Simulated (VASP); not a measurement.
# SbPd (P6_3/mmc) in VASP: further runs

Runs on SbPd. Level: PBEsol. Tasks: single point, relaxation of cell and atoms.

Program: VASP 6.6.1. These are calculated values, not measurements. Logs are shortened: lines on timing, memory, paths and dates and some standing lists are left out, and cuts for length are marked.

## (1) The cell of the first run

It takes space group P6_3/mmc (No. 194, hexagonal). Conventional cell: a = 4.075 Å, b = 4.075 Å, c = 5.602 Å, α = 90.00°, β = 90.00°, γ = 120.00°. Within 3.6 Å of Sb (site symmetry -6m2) lie 6 Pd at 2.74 Å. Pd (site symmetry -3m) has 6 Sb at 2.74 Å and 2 Pd at 2.80 Å within 3.6 Å.

## (2) Single point, PBEsol

INCAR reads:

```
SYSTEM = SbPd
  ALGO = Normal
  EDIFF = 1E-6
  ENCUT = 520
  GGA = PS
  ISIF = 2
  ISMEAR = -1
  LASPH = .True.
  LCHARG = .True.
  LELF = .True.
  LREAL = .False.
  LVHAR = .True.
  LWAVE = .False.
  NBANDS = 23
  NELM = 80
  PREC = Accurate
  SIGMA = 0.05
```

KPOINTS reads:

```
k-points
0
Gamma
  6 6 4
  0 0 0
```

POSCAR reads:

```
SbPd
1.0
    4.0751441017      0.0000000000      0.0000000000
   -2.0375720508      3.5291783161      0.0000000000
    0.0000000000      0.0000000000      5.6018779154
Sb Pd
2 2
Direct
    0.3333333333      0.6666666667      0.2500000000
    0.6666666667      0.3333333333      0.7500000000
    0.0000000000      0.0000000000      0.0000000000
    0.0000000000      0.0000000000      0.5000000000
```

Potentials or basis: VASP PAW PBE potentials, release 64 (Sb, Pd).

Command:

```sh
$ cat potpaw_PBE.64/Sb/POTCAR potpaw_PBE.64/Pd/POTCAR > POTCAR
$ mpirun -np 1 vasp_std > vasp.out
```

OUTCAR:

```text
SYSTEM = SbPd
   EDIFF = 1E-6
   ENCUT = 520
   GGA = PS
   ISIF = 2
   ISMEAR = -1
   LASPH = .True.
   LREAL = .False.
   NELM = 80
   PREC = Accurate

 ion  position               nearest neighbor table
   1  0.333  0.667  0.250-   3 2.74   4 2.74   3 2.74   4 2.74   3 2.74   4 2.74   2 3.66   2 3.66
                             2 3.66   2 3.66   2 3.66   2 3.66
   2  0.667  0.333  0.750-   3 2.74   4 2.74   3 2.74   4 2.74   3 2.74   4 2.74   1 3.66   1 3.66
                             1 3.66   1 3.66   1 3.66   1 3.66
   3  0.000  0.000  0.000-   1 2.74   2 2.74   1 2.74   2 2.74   2 2.74   1 2.74   4 2.80   4 2.80

   4  0.000  0.000  0.500-   1 2.74   2 2.74   1 2.74   2 2.74   2 2.74   1 2.74   3 2.80   3 2.80

  LATTYP: Found a hexagonal cell.
 ALAT       =     4.0751441017
 C/A-ratio  =     1.3746453562

  Lattice vectors:

 A1 = (   4.0751441017,   0.0000000000,   0.0000000000)
 A2 = (  -2.0375720508,   3.5291783161,   0.0000000000)
 A3 = (   0.0000000000,   0.0000000000,   5.6018779154)

Analysis of symmetry for initial positions (statically):
=====================================================================
 Subroutine PRICEL returns:
 Original cell was already a primitive cell.

 Routine SETGRP: Setting up the symmetry group for a
 hexagonal supercell.

 Subroutine GETGRP returns: Found 24 space group operations
 (whereof 12 operations were pure point group operations)
 out of a pool of 24 trial point group operations.

The static configuration has the point symmetry D_3d.
 The point group associated with its full space group is D_6h.

Analysis of symmetry for dynamics (positions and initial velocities):
=====================================================================
 Subroutine PRICEL returns:
 Original cell was already a primitive cell.

 Routine SETGRP: Setting up the symmetry group for a
 hexagonal supercell.

 Subroutine GETGRP returns: Found 24 space group operations
 (whereof 12 operations were pure point group operations)
 out of a pool of 24 trial point group operations.

The dynamic configuration has the point symmetry D_3d.
 The point group associated with its full space group is D_6h.

 Subroutine INISYM returns: Found 24 space group operations
 (whereof 12 operations are pure point group operations),
 and found     1 'primitive' translations

----------------------------------------------------------------------------------------

                                     Primitive cell

  volume of cell :      80.5657

  direct lattice vectors                    reciprocal lattice vectors
     4.075144102  0.000000000  0.000000000     0.245390095  0.141676038  0.000000000
    -2.037572051  3.529178316  0.000000000     0.000000000  0.283352075  0.000000000
     0.000000000  0.000000000  5.601877915     0.000000000  0.000000000  0.178511566

  length of vectors
     4.075144102  4.075144102  5.601877915     0.283352075  0.283352075  0.178511566

  position of ions in fractional coordinates (direct lattice)
     0.333333333  0.666666667  0.250000000
     0.666666667  0.333333333  0.750000000
     0.000000000  0.000000000  0.000000000
     0.000000000  0.000000000  0.500000000

  ion indices of the primitive-cell ions
   primitive index   ion index
                 1           1
                 2           2
                 3           3
                 4           4

----------------------------------------------------------------------------------------

 KPOINTS: k-points

Automatic generation of k-mesh.
 Grid dimensions read from file:
 generate k-points for:    6    6    4

 Generating k-lattice:

  Cartesian coordinates                     Fractional coordinates (reciprocal lattice)
     0.040898349  0.023612673  0.000000000     0.166666667 -0.000000000  0.000000000
     0.000000000  0.047225346  0.000000000     0.000000000  0.166666667  0.000000000
     0.000000000  0.000000000  0.044627892     0.000000000  0.000000000  0.250000000

  Length of vectors
     0.047225346  0.047225346  0.044627892

  Shift w.r.t. Gamma in fractional coordinates (k-lattice)
     0.000000000  0.000000000  0.000000000

 Subroutine IBZKPT returns following result:
 ===========================================

 Found     21 irreducible k-points:

 Following reciprocal coordinates:
            Coordinates               Weight
  0.000000  0.000000  0.000000      1.000000
  0.166667  0.000000  0.000000      6.000000
  0.333333 -0.000000  0.000000      6.000000
  0.500000  0.000000  0.000000      3.000000
  0.166667  0.166667  0.000000      6.000000
  0.333333  0.166667  0.000000     12.000000
[... 13 lines left out ...]
  0.333333  0.166667  0.500000     12.000000
  0.333333  0.333333  0.500000      2.000000
   k-points           NKPTS =     21   k-points in BZ     NKDIM =     21   number of bands    NBANDS=     23
   number of dos      NEDOS =    301   number of ions     NIONS =      4
   total plane-waves  NPLWV =  37800
   dimension x,y,z NGX =    30 NGY =   30 NGZ =   42
   dimension x,y,z NGXF=    60 NGYF=   60 NGZF=   84
   ions per type =               2   2
   NGX,Y,Z   is equivalent  to a cutoff of  12.24, 12.24, 12.46 a.u.
   NGXF,Y,Z  is equivalent  to a cutoff of  24.48, 24.48, 24.93 a.u.
 SYSTEM =  SbPd
   PREC   = accura    normal or accurate (medium, high low for compatibility)
   ISTART =      0    job   : 0-new  1-cont  2-samecut
   ICHARG =      2    charge: 1-file 2-atom 10-const
   ISPIN  =      1    spin polarized calculation?
   LNONCOLLINEAR =      F non collinear calculations
   LSORBIT =      F    spin-orbit coupling
   LASPH  =      T    aspherical Exc in radial PAW
   ENCUT  =  520.0 eV  38.22 Ry    6.18 a.u.   7.58  7.58 10.42*2*pi/ulx,y,z
   NELM   =     80;   NELMIN=  2; NELMDL= -5     # of ELM steps
   EDIFF  = 0.1E-05   stopping-criterion for ELM
   LREAL  =      F    real-space projection
   EDIFFG = 0.1E-04   stopping-criterion for IOM
   NSW    =      0    number of steps for IOM
   IBRION =     -1    ionic relax: 0-MD 1-quasi-New 2-CG
   NFREE  =      0    steps in history (QN), initial steepest desc. (CG)
   ISIF   =      2    stress and relaxation
   ISYM   =      2    0-nonsym 1-usesym 2-fastsym
   POTIM  = 0.5000    time-step for ionic-motion
   TEBEG  =    0.0;   TEEND  =   0.0 temperature during run
   PSTRESS=    0.0 pullay stress
   NELECT =      30.0000    total number of electrons
   NUPDOWN=      -1.0000    fix difference up-down
   EMIN   =  10.00;   EMAX   =-10.00  energy-range for DOS
   EFERMI =   0.00;   METHOD = LEGACY
   ISMEAR =    -1;   SIGMA  =   0.05  broadening in eV -4-tet -1-fermi 0-gaus
   EFERMI_NEDOS =   21; number of points for ismear=-14 and -15
   IALGO  =     38    algorithm
   IMIX   =      4    mixing-type and parameters
     AMIX     =   0.40;   BMIX     =  1.00
     AMIX_MAG =   1.60;   BMIX_MAG =  1.00
  volume/ion in A,a.u.               =      20.14       135.92
  Fermi-wavevector in a.u.,A,eV,Ry     =   1.177783  2.225687 18.873623  1.387172
  Thomas-Fermi vector in A             =   2.314123
   LORBIT       =      0    0 simple, 1 ext, 2 COOP (PROOUT), +10 PAW based schemes
   GGA     = PS    functional components
   LHFCALC =     F    Hartree Fock is set to
   AEXX    =    0.0000 exact exchange contribution
   IVDW    =     0    specifies the selected vdW correction
   LEPSILON=     F    determine dielectric tensor
   LRPA    =     F    only Hartree local field effects (RPA)
 non-spin polarized calculation
  energy-cutoff  :      520.00
  volume of cell :       80.57
 maximum number of plane-waves:      2188
   NGX = 15   NGY = 15   NGZ = 21

 number of electron      30.0000000 magnetization

 Free energy of the ion-electron system (eV)
  ---------------------------------------------------
  ext. energy  EPLUGINS =         0.00000000
  ---------------------------------------------------
  free energy    TOTEN  =       -22.91629205 eV

  energy without entropy =      -22.90513657  energy(sigma->0) =      -22.91071431

 E-fermi :   9.4326     XC(G=0): -11.4785

 val. band max:        9.4294410883   @ k =   0.3333  -0.0000   0.2500
 cond. band min:       9.5727956639   @ k =   0.3333  -0.0000   0.0000
 fundamental gap:      0.1433545756
 Fermi energy:         9.4325507815

 k-point     1 :       0.0000    0.0000    0.0000
  band No.  band energies     occupation
      1      -2.6999      2.00000
      2       0.6620      2.00000
      3       3.2597      2.00000
      4       4.1854      2.00000
      5       4.1854      2.00000
      6       4.6591      2.00000
[... 15 lines left out ...]
     22      15.3811      0.00000
     23      18.0432      0.00000

 k-point     2 :       0.1667    0.0000    0.0000
  band No.  band energies     occupation
      1      -2.3830      2.00000
      2       0.4791      2.00000
      3       3.6362      2.00000
      4       4.2640      2.00000
      5       4.5438      2.00000
      6       4.6094      2.00000
[... 15 lines left out ...]
     22      16.5528      0.00000
     23      16.6241      0.00000

 k-point     3 :       0.3333   -0.0000    0.0000
  band No.  band energies     occupation
      1      -1.5190      2.00000
      2       0.0961      2.00000
      3       3.8734      2.00000
      4       4.3294      2.00000
      5       4.5409      2.00000
      6       4.7995      2.00000
[... 15 lines left out ...]
     22      15.4744      0.00000
     23      17.9555      0.00000

 k-point     4 :       0.5000    0.0000    0.0000
  band No.  band energies     occupation
      1      -0.5263      2.00000
      2      -0.4844      2.00000
      3       3.0597      2.00000
      4       4.3070      2.00000
      5       4.7729      2.00000
      6       4.8007      2.00000
[... 15 lines left out ...]
     22      15.6297      0.00000
     23      19.8854      0.00000

 k-point     5 :       0.1667    0.1667    0.0000
  band No.  band energies     occupation
      1      -1.7897      2.00000
      2       0.2214      2.00000
      3       4.1905      2.00000
      4       4.3206      2.00000
      5       4.4444      2.00000
      6       4.7204      2.00000
[... 15 lines left out ...]
     22      16.4965      0.00000
     23      17.1521      0.00000

 k-point     6 :       0.3333    0.1667    0.0000
  band No.  band energies     occupation
      1      -0.8373      2.00000
      2      -0.1335      2.00000
      3       3.3876      2.00000
      4       4.1765      2.00000
      5       4.5368      2.00000
      6       4.9774      2.00000
[... 15 lines left out ...]
     22      17.7797      0.00000
     23      17.9706      0.00000

 k-point     7 :       0.3333    0.3333    0.0000
  band No.  band energies     occupation
      1      -0.3051      2.00000
      2      -0.3051      2.00000
      3       3.2587      2.00000
      4       4.0342      2.00000
      5       4.0342      2.00000
      6       5.3070      2.00000
[... 275 lines left out ...]
     22      17.2095      0.00000
     23      18.7209      0.00000

 k-point    18 :       0.5000    0.0000    0.5000
  band No.  band energies     occupation
      1      -0.3866      2.00000
      2      -0.3866      2.00000
      3       3.5499      2.00000
      4       3.5499      2.00000
      5       5.0512      2.00000
      6       5.0512      2.00000
[... 15 lines left out ...]
     22      16.4931      0.00000
     23      19.7177      0.00000

 k-point    19 :       0.1667    0.1667    0.5000
  band No.  band energies     occupation
      1      -0.9107      2.00000
      2      -0.9107      2.00000
      3       4.0686      2.00000
      4       4.0686      2.00000
      5       4.9620      2.00000
      6       4.9620      2.00000
[... 15 lines left out ...]
     22      16.2226      0.00000
     23      17.5898      0.00000

 k-point    20 :       0.3333    0.1667    0.5000
  band No.  band energies     occupation
      1      -0.4120      2.00000
      2      -0.4120      2.00000
      3       3.7788      2.00000
      4       3.7788      2.00000
      5       4.9257      2.00000
      6       4.9257      2.00000
[... 15 lines left out ...]
     22      16.8486      0.00000
     23      18.0565      0.00000

 k-point    21 :       0.3333    0.3333    0.5000
  band No.  band energies     occupation
      1      -0.2445      2.00000
      2      -0.2445      2.00000
      3       4.0129      2.00000
      4       4.0129      2.00000
      5       4.8644      2.00000
      6       4.8644      2.00000
[... 15 lines left out ...]
     22      16.5278      0.00000
     23      18.1806      0.00000

------------------------ aborting loop because EDIFF is reached ----------------------------------------

  FORCE on cell =-STRESS in cart. coord.  units (eV):
  Direction    XX          YY          ZZ          XY          YZ          ZX
  --------------------------------------------------------------------------------------
  -------------------------------------------------------------------------------------
  Total       -0.0639081     -0.0639081     -0.0699531     -0.0000000      0.0000000      0.0000000
  in kB       -1.2709144     -1.2709144     -1.3911293     -0.0000000      0.0000000      0.0000000
  external PRESSURE =      -1.3109861 kB  Pullay stress =       0.0000000 kB

 VOLUME and BASIS-vectors are now :
 -----------------------------------------------------------------------------
  energy-cutoff  :      520.00
  volume of cell :       80.57
      direct lattice vectors                 reciprocal lattice vectors
     4.075144102  0.000000000  0.000000000     0.245390095  0.141676038  0.000000000
    -2.037572051  3.529178316  0.000000000     0.000000000  0.283352075  0.000000000
     0.000000000  0.000000000  5.601877915     0.000000000  0.000000000  0.178511566

 POSITION                                       TOTAL-FORCE (eV/Angst)
 -----------------------------------------------------------------------------------
     -0.00000      2.35279      1.40047         0.000000      0.000000      0.000000
      2.03757      1.17639      4.20141        -0.000000      0.000000      0.000000
      0.00000      0.00000      0.00000         0.000000      0.000000      0.000000
      0.00000      0.00000      2.80094         0.000000      0.000000      0.000000
 -----------------------------------------------------------------------------------
    total drift:                                0.000000     -0.000000      0.000000

  FREE ENERGIE OF THE ION-ELECTRON SYSTEM (eV)
  ---------------------------------------------------
  free  energy   TOTEN  =       -22.9162920495 eV

  energy  without entropy=      -22.9051365728  energy(sigma->0) =      -22.91071431
```

It took 63 s on 1 thread of Intel Xeon 8259CL, shared host; peak memory 0.2 GiB.

Results:

* Free energy: -22.9163 eV
* Pressure: -0.1 GPa
* Band gap on the k mesh: zero (band 15 reaches 11.77 eV, above the bottom of band 16 at 7.68 eV)

Caveat: the PAW data sets were made with another functional, which shifts forces and pressure a little; spin-orbit coupling is left out, which moves the levels of the heavy elements.

(Continued in part 2 of 2.)
